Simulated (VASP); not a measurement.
# Si (I4_1/amd) in VASP: further runs

Runs on Si. Level: PBE. Tasks: single point.

Everything below comes from runs of VASP 6.6.1. Logs are shortened: lines on timing, memory, paths and dates and some standing lists are left out, and cuts for length are marked.

## (1) The cell of the first run

Symmetry: I4_1/amd, No. 141, tetragonal system. The conventional cell has a = 4.600 Å, b = 4.600 Å, c = 2.579 Å, α = 90.00°, β = 90.00°, γ = 90.00°. Si (site symmetry -4m2) has 10 Si at 2.39 to 3.01 Å within 3.2 Å.

## (2) Single point, PBE (strain -0.030 along x and y, -0.030 along z)

Contents of INCAR:

```
SYSTEM = Si
PREC = Accurate
ENCUT = 520
EDIFF = 1E-6
ISMEAR = 0
SIGMA = 0.15
LREAL = .False.
LASPH = .True.
NELM = 80
ALGO = Normal
ISIF = 2
LWAVE = .False.
LCHARG = .False.
GGA = PE
NBANDS = 11
```

Contents of KPOINTS:

```
Automatic mesh
0
Gamma
  20 20 20
  0 0 0
```

Contents of POSCAR:

```
Si
1.0
   -2.3002311354      2.3002311354      1.2893874282
    2.3002311354     -2.3002311354      1.2893874282
    2.3002311354      2.3002311354     -1.2893874282
Si
2
Direct
    0.2500000000      0.7500000000      0.5000000000
    0.5000000000      0.5000000000      0.0000000000
```

Potentials or basis: VASP PAW PBE potentials, release 64 (Si).

Launch:

```bash
$ cat potpaw_PBE.64/Si/POTCAR > POTCAR
$ mpirun -np 1 vasp_std > vasp.out
```

OUTCAR:

```text
SYSTEM = Si
   PREC = Accurate
   ENCUT = 520
   EDIFF = 1E-6
   ISMEAR = 0
   LREAL = .False.
   LASPH = .True.
   NELM = 80
   ISIF = 2
   GGA = PE

 ion  position               nearest neighbor table
   1  0.250  0.750  0.500-   2 2.39   2 2.39   2 2.39   2 2.39   2 3.01   2 3.01   2 3.01   2 3.01

   2  0.500  0.500  0.000-   1 2.39   1 2.39   1 2.39   1 2.39   1 3.01   1 3.01   1 3.01   1 3.01

  LATTYP: Found a body centered tetragonal cell.
 ALAT       =     4.6004622708
 C/A-ratio  =     0.5605468982

  Lattice vectors:

 A1 = (  -2.3002311354,   2.3002311354,   1.2893874282)
 A2 = (   2.3002311354,  -2.3002311354,   1.2893874282)
 A3 = (   2.3002311354,   2.3002311354,  -1.2893874282)

Analysis of symmetry for initial positions (statically):
=====================================================================
 Subroutine PRICEL returns:
 Original cell was already a primitive cell.

 Routine SETGRP: Setting up the symmetry group for a
 body centered tetragonal supercell.

 Subroutine GETGRP returns: Found 16 space group operations
 (whereof  8 operations were pure point group operations)
 out of a pool of 16 trial point group operations.

The static configuration has the point symmetry D_2d.
 The point group associated with its full space group is D_4h.

Analysis of symmetry for dynamics (positions and initial velocities):
=====================================================================
 Subroutine PRICEL returns:
 Original cell was already a primitive cell.

 Routine SETGRP: Setting up the symmetry group for a
 body centered tetragonal supercell.

 Subroutine GETGRP returns: Found 16 space group operations
 (whereof  8 operations were pure point group operations)
 out of a pool of 16 trial point group operations.

The dynamic configuration has the point symmetry D_2d.
 The point group associated with its full space group is D_4h.

 Subroutine INISYM returns: Found 16 space group operations
 (whereof  8 operations are pure point group operations),
 and found     1 'primitive' translations

----------------------------------------------------------------------------------------

                                     Primitive cell

  volume of cell :      27.2889

  direct lattice vectors                    reciprocal lattice vectors
    -2.300231135  2.300231135  1.289387428     0.000000000  0.217369460  0.387781042
     2.300231135 -2.300231135  1.289387428     0.217369460  0.000000000  0.387781042
     2.300231135  2.300231135 -1.289387428     0.217369460  0.217369460  0.000000000

[... 87 lines left out ...]
   IBRION =     -1    ionic relax: 0-MD 1-quasi-New 2-CG
   NFREE  =      0    steps in history (QN), initial steepest desc. (CG)
   ISIF   =      2    stress and relaxation
   ISYM   =      2    0-nonsym 1-usesym 2-fastsym
   POTIM  = 0.5000    time-step for ionic-motion
   TEBEG  =    0.0;   TEEND  =   0.0 temperature during run
   PSTRESS=    0.0 pullay stress
   NELECT =       8.0000    total number of electrons
   NUPDOWN=      -1.0000    fix difference up-down
   EMIN   =  10.00;   EMAX   =-10.00  energy-range for DOS
   EFERMI =   0.00;   METHOD = LEGACY
   ISMEAR =     0;   SIGMA  =   0.15  broadening in eV -4-tet -1-fermi 0-gaus
   EFERMI_NEDOS =   21; number of points for ismear=-14 and -15
   IALGO  =     38    algorithm
   IMIX   =      4    mixing-type and parameters
     AMIX     =   0.40;   BMIX     =  1.00
     AMIX_MAG =   1.60;   BMIX_MAG =  1.00
  volume/ion in A,a.u.               =      13.64        92.08
  Fermi-wavevector in a.u.,A,eV,Ry     =   1.087534  2.055141 16.092011  1.182729
  Thomas-Fermi vector in A             =   2.223695
   LORBIT       =      0    0 simple, 1 ext, 2 COOP (PROOUT), +10 PAW based schemes
   GGA     = PE    functional components
   LHFCALC =     F    Hartree Fock is set to
   AEXX    =    0.0000 exact exchange contribution
   IVDW    =     0    specifies the selected vdW correction
   LEPSILON=     F    determine dielectric tensor
   LRPA    =     F    only Hartree local field effects (RPA)
 non-spin polarized calculation
 Gauss-broadening in eV      SIGMA  =   0.15
  energy-cutoff  :      520.00
  volume of cell :       27.29
 maximum number of plane-waves:       751
 NGX is ok and might be reduce to    28
   NGX = 13   NGY = 13   NGZ = 13

 number of electron       8.0000000 magnetization

 Free energy of the ion-electron system (eV)
  ---------------------------------------------------
  ext. energy  EPLUGINS =         0.00000000
  ---------------------------------------------------
  free energy    TOTEN  =       -10.10721487 eV

  energy without entropy =      -10.09982570  energy(sigma->0) =      -10.10352028

 E-fermi :  10.6311     XC(G=0): -11.3565

 val. band max:       10.6278993852   @ k =  -0.1500  -0.2500   0.0500
 cond. band min:      10.6376772132   @ k =   0.3500   0.2500   0.0000
 fundamental gap:      0.0097778280
 Fermi energy:        10.6310749175

 k-point     1 :       0.0000    0.0000    0.0000
  band No.  band energies     occupation
      1      -4.1282      2.00000
      2       7.9806      2.00000
      3       7.9806      2.00000
      4       9.2102      2.00000
      5      11.7633      0.00000
      6      18.4625      0.00000
      7      20.5734      0.00000
      8      20.5734      0.00000
      9      20.6526      0.00000
     10      21.1043      0.00000
     11      22.0953      0.00000
[... 309 lines left out ...]
 k-point    24 :      -0.3500    0.0500    0.0000
  band No.  band energies     occupation
      1      -1.3423      2.00000
      2       6.3108      2.00000
      3       7.7246      2.00000
      4       8.9517      2.00000
      5      12.3625      0.00000
      6      14.3496      0.00000
      7      15.5007      0.00000
      8      16.3270      0.00000
      9      17.9812      0.00000
     10      18.4654      0.00000
     11      23.4707      0.00000

 [... further k-points ...]
[... 5 lines left out ...]
  --------------------------------------------------------------------------------------
  -------------------------------------------------------------------------------------
  Total        3.1314204      3.1314204      2.3243563      0.0000000      0.0000000      0.0000000
  in kB      183.8508255    183.8508255    136.4667666      0.0000000      0.0000000      0.0000000
  external PRESSURE =     168.0561392 kB  Pullay stress =       0.0000000 kB

 VOLUME and BASIS-vectors are now :
 -----------------------------------------------------------------------------
  energy-cutoff  :      520.00
  volume of cell :       27.29
      direct lattice vectors                 reciprocal lattice vectors
    -2.300231135  2.300231135  1.289387428     0.000000000  0.217369460  0.387781042
     2.300231135 -2.300231135  1.289387428     0.217369460  0.000000000  0.387781042
     2.300231135  2.300231135 -1.289387428     0.217369460  0.217369460  0.000000000

 POSITION                                       TOTAL-FORCE (eV/Angst)
 -----------------------------------------------------------------------------------
      2.30023      0.00000      0.64469         0.000000     -0.000000      0.000000
      0.00000      0.00000      1.28939        -0.000000      0.000000     -0.000000
 -----------------------------------------------------------------------------------
    total drift:                                0.000000      0.000000      0.000000

  FREE ENERGIE OF THE ION-ELECTRON SYSTEM (eV)
  ---------------------------------------------------
  free  energy   TOTEN  =       -10.1072148693 eV

  energy  without entropy=      -10.0998256967  energy(sigma->0) =      -10.10352028
```

OSZICAR:

```text
N       E                     dE             d eps       ncg     rms          rms(c)
DAV:   1     0.529661538821E+01    0.52966E+01   -0.34250E+03 14126   0.613E+02
DAV:   2    -0.974665233630E+01   -0.15043E+02   -0.14475E+02 18150   0.852E+01
DAV:   3    -0.101307120584E+02   -0.38406E+00   -0.38102E+00 18324   0.111E+01
DAV:   4    -0.101321470713E+02   -0.14350E-02   -0.14348E-02 16938   0.835E-01
DAV:   5    -0.101321525977E+02   -0.55264E-05   -0.55273E-05 17912   0.474E-02    0.495E+00
DAV:   6    -0.101167463662E+02    0.15406E-01   -0.41632E-03 16548   0.338E-01    0.290E+00
DAV:   7    -0.101072519876E+02    0.94944E-02   -0.95428E-03 15947   0.555E-01    0.217E-01
DAV:   8    -0.101072289515E+02    0.23036E-04   -0.76237E-04 16662   0.159E-01    0.679E-02
DAV:   9    -0.101072152566E+02    0.13695E-04   -0.30934E-05 17384   0.317E-02    0.372E-02
DAV:  10    -0.101072148693E+02    0.38729E-06   -0.21136E-06 15942   0.991E-03
   1 F= -.10107215E+02 E0= -.10103520E+02  d E =-.738917E-02
```

stdout:

```text
POSCAR found type information on POSCAR Si
 POSCAR found :  1 types and       2 ions
 scaLAPACK will be used
 LDA part: xc-table for (Slater+PW92), standard interpolation
 POSCAR, INCAR and KPOINTS ok, starting setup
 FFT: planning ... GRIDC
 FFT: planning ... GRID_SOFT
 FFT: planning ... GRID
 WAVECAR not read
 entering main loop
```

Run time: 63 s. Hardware: 1 thread of Intel Xeon 6975P-C (Granite Rapids), shared host; peak memory 0.26 GiB.

What came out:

- Free energy: -10.1072 eV
- Pressure: 16.8 GPa
- Band gap on the k mesh: zero (band 4 reaches 13.34 eV, above the bottom of band 5 at 5.97 eV)

Stress tensor (GPa, compression positive):
```
18.39  0.00  0.00
 0.00 18.39  0.00
 0.00  0.00 13.65
```

Caveat: the cell differs from its parent crystal (strain -0.030 along x and y, -0.030 along z).

## (3) Single point, PBE (strain -0.030 along x and y, -0.015 along z)

Contents of INCAR:

```
SYSTEM = Si
  PREC = Accurate
  ENCUT = 520
  EDIFF = 1E-6
  ISMEAR = 0
  SIGMA = 0.15
  LREAL = .False.
  LASPH = .True.
  NELM = 100
  ALGO = Normal
  ISIF = 2
  LWAVE = .False.
  LCHARG = .True.
  GGA = PE
  LELF = .True.
  LVHAR = .True.
  NBANDS = 11
```

Contents of KPOINTS:

```
regular mesh
0
Gamma
  20 20 20
  0 0 0
```

Contents of POSCAR:

```
Si
1.0
   -2.3002311354      2.3002311354      1.3093264091
    2.3002311354     -2.3002311354      1.3093264091
    2.3002311354      2.3002311354     -1.3093264091
Si
2
Direct
    0.2500000000      0.7500000000      0.5000000000
    0.5000000000      0.5000000000      0.0000000000
```

Potentials or basis: VASP PAW PBE potentials, release 64 (Si).

Launch:

```bash
$ cat potpaw_PBE.64/Si/POTCAR > POTCAR
$ mpirun -np 1 vasp_std > vasp.out
```

OUTCAR:

```text
SYSTEM = Si
   PREC = Accurate
   ENCUT = 520
   EDIFF = 1E-6
   ISMEAR = 0
   LREAL = .False.
   LASPH = .True.
   NELM = 100
   ISIF = 2
   GGA = PE

 ion  position               nearest neighbor table
   1  0.250  0.750  0.500-   2 2.39   2 2.39   2 2.39   2 2.39   2 3.02   2 3.02   2 3.02   2 3.02

   2  0.500  0.500  0.000-   1 2.39   1 2.39   1 2.39   1 2.39   1 3.02   1 3.02   1 3.02   1 3.02

  LATTYP: Found a body centered tetragonal cell.
 ALAT       =     4.6004622708
 C/A-ratio  =     0.5692151493

  Lattice vectors:

 A1 = (  -2.3002311354,   2.3002311354,   1.3093264091)
 A2 = (   2.3002311354,  -2.3002311354,   1.3093264091)
 A3 = (   2.3002311354,   2.3002311354,  -1.3093264091)

Analysis of symmetry for initial positions (statically):
=====================================================================
 Subroutine PRICEL returns:
 Original cell was already a primitive cell.

 Routine SETGRP: Setting up the symmetry group for a
 body centered tetragonal supercell.

 Subroutine GETGRP returns: Found 16 space group operations
 (whereof  8 operations were pure point group operations)
 out of a pool of 16 trial point group operations.

The static configuration has the point symmetry D_2d.
 The point group associated with its full space group is D_4h.
[... 169 lines left out ...]

 k-point     1 :       0.0000    0.0000    0.0000
  band No.  band energies     occupation
      1      -4.1943      2.00000
      2       7.8947      2.00000
      3       7.8947      2.00000
      4       9.1839      2.00000
      5      11.6796      0.00000
      6      18.1037      0.00000
      7      19.9497      0.00000
      8      20.2972      0.00000
      9      20.2972      0.00000
     10      20.8970      0.00000
     11      21.6904      0.00000
[... 309 lines left out ...]
 k-point    24 :      -0.3500    0.0500    0.0000
  band No.  band energies     occupation
      1      -1.4704      2.00000
      2       6.1704      2.00000
      3       7.5600      2.00000
      4       8.6530      2.00000
      5      12.0646      0.00000
      6      14.0277      0.00000
      7      15.3651      0.00000
      8      16.0613      0.00000
      9      17.7859      0.00000
     10      18.2537      0.00000
     11      23.3428      0.00000

 [... further k-points ...]
[... 5 lines left out ...]
  --------------------------------------------------------------------------------------
  -------------------------------------------------------------------------------------
  Total        2.9036558      2.9036558      1.7239946      0.0000000      0.0000000      0.0000000
  in kB      167.8822714    167.8822714     99.6771515      0.0000000      0.0000000      0.0000000
  external PRESSURE =     145.1472315 kB  Pullay stress =       0.0000000 kB

 VOLUME and BASIS-vectors are now :
 -----------------------------------------------------------------------------
  energy-cutoff  :      520.00
  volume of cell :       27.71
      direct lattice vectors                 reciprocal lattice vectors
    -2.300231135  2.300231135  1.309326409     0.000000000  0.217369460  0.381875747
     2.300231135 -2.300231135  1.309326409     0.217369460  0.000000000  0.381875747
     2.300231135  2.300231135 -1.309326409     0.217369460  0.217369460  0.000000000

 POSITION                                       TOTAL-FORCE (eV/Angst)
 -----------------------------------------------------------------------------------
      2.30023      0.00000      0.65466        -0.000000      0.000000     -0.000000
      0.00000      0.00000      1.30933         0.000000     -0.000000      0.000000
 -----------------------------------------------------------------------------------
    total drift:                                0.000000      0.000000      0.000000

  FREE ENERGIE OF THE ION-ELECTRON SYSTEM (eV)
  ---------------------------------------------------
  free  energy   TOTEN  =       -10.1383154329 eV

  energy  without entropy=      -10.1314126958  energy(sigma->0) =      -10.13486406
```

OSZICAR:

```text
N       E                     dE             d eps       ncg     rms          rms(c)
DAV:   1     0.521900998521E+01    0.52190E+01   -0.34605E+03 14110   0.615E+02
DAV:   2    -0.977049837286E+01   -0.14990E+02   -0.14392E+02 18104   0.841E+01
DAV:   3    -0.101639043043E+02   -0.39341E+00   -0.39128E+00 18338   0.112E+01
DAV:   4    -0.101654001353E+02   -0.14958E-02   -0.14957E-02 16935   0.854E-01
DAV:   5    -0.101654060659E+02   -0.59306E-05   -0.59310E-05 17852   0.491E-02    0.485E+00
DAV:   6    -0.101483803917E+02    0.17026E-01   -0.55805E-03 16422   0.375E-01    0.284E+00
DAV:   7    -0.101383604981E+02    0.10020E-01   -0.12367E-02 16153   0.604E-01    0.212E-01
DAV:   8    -0.101383303700E+02    0.30128E-04   -0.99976E-04 16451   0.182E-01    0.603E-02
DAV:   9    -0.101383156611E+02    0.14709E-04   -0.36750E-05 17601   0.345E-02    0.428E-02
DAV:  10    -0.101383154329E+02    0.22818E-06   -0.23181E-06 16320   0.107E-02
   1 F= -.10138315E+02 E0= -.10134864E+02  d E =-.690274E-02
```

Wall time 72 s (1 thread of Intel Xeon 6975P-C (Granite Rapids), shared host); peak memory 0.27 GiB.

What came out:

```yaml
Free_energy: -10.1383 eV
Pressure: 14.5 GPa
Band_gap_on_the_k_mesh: zero (band 4 reaches 13.24 eV, above the bottom of band 5 at 5.83 eV)
```

Stress tensor (GPa, compression positive):
```
16.79  0.00  0.00
 0.00 16.79  0.00
 0.00  0.00  9.97
```

Caveat: the cell differs from its parent crystal (strain -0.030 along x and y, -0.015 along z).

## (4) Single point, PBE (strain -0.030 along x and y, +0.000 along z)

Contents of INCAR:

```
SYSTEM = Si
ALGO = Normal ; EDIFF = 1E-6
ENCUT = 520 ; GGA = PE
ISIF = 2 ; ISMEAR = 0
LASPH = .TRUE. ; LCHARG = .FALSE.
LREAL = .FALSE. ; LWAVE = .FALSE.
NBANDS = 11 ; NELM = 60
PREC = Accurate ; SIGMA = 0.15
```

Contents of KPOINTS:

```
k-points
0
G
  20 20 20
  0 0 0
```

Contents of POSCAR:

```
Si
1.0
   -2.3002311354      2.3002311354      1.3292653899
    2.3002311354     -2.3002311354      1.3292653899
    2.3002311354      2.3002311354     -1.3292653899
Si
2
Direct
    0.2500000000      0.7500000000      0.5000000000
    0.5000000000      0.5000000000      0.0000000000
```

Launch:

```bash
$ cat potpaw_PBE.64/Si/POTCAR > POTCAR
$ mpirun -np 1 vasp_std > vasp.out
```

It took 69 s on 1 thread of Intel Xeon 6975P-C (Granite Rapids), shared host; peak memory 0.27 GiB.

It converged, with:

```
Free energy            : -10.1606 eV
Pressure               : 12.4 GPa
Band gap on the k mesh : zero (band 4 reaches 13.12 eV, above the bottom of band 5 at 5.69 eV)
```

Stress tensor (GPa, compression positive):
```
15.11  0.00  0.00
 0.00 15.11  0.00
 0.00  0.00  7.09
```

Levels at points of the mesh, in eV from the Fermi level:
| k point | band 1 | band 2 | band 3 | band 4 | band 5 | band 6 | band 7 | band 8 | band 9 |
| --- | --- | --- | --- | --- | --- | --- | --- | --- | --- |
| (0.00, 0.00, 0.00) | -14.49 | -2.42 | -2.42 | -1.07 | 1.37 | 7.48 | 9.05 | 9.77 | 9.77 |
| (0.50, 0.00, 0.00) | -8.22 | -7.39 | -2.15 | -2.14 | -1.40 | 0.76 | 4.95 | 5.72 | 10.00 |
| (0.50, 0.50, 0.00) | -11.11 | -11.11 | 0.56 | 0.56 | 3.22 | 3.22 | 7.90 | 7.90 | 8.99 |
| (0.50, 0.50, 0.50) | -8.29 | -8.29 | -7.25 | -7.25 | 4.97 | 4.97 | 14.45 | 14.45 | 14.78 |

Caveat: the cell differs from its parent crystal (strain -0.030 along x and y, +0.000 along z).

(Continued in part 2 of 2.)
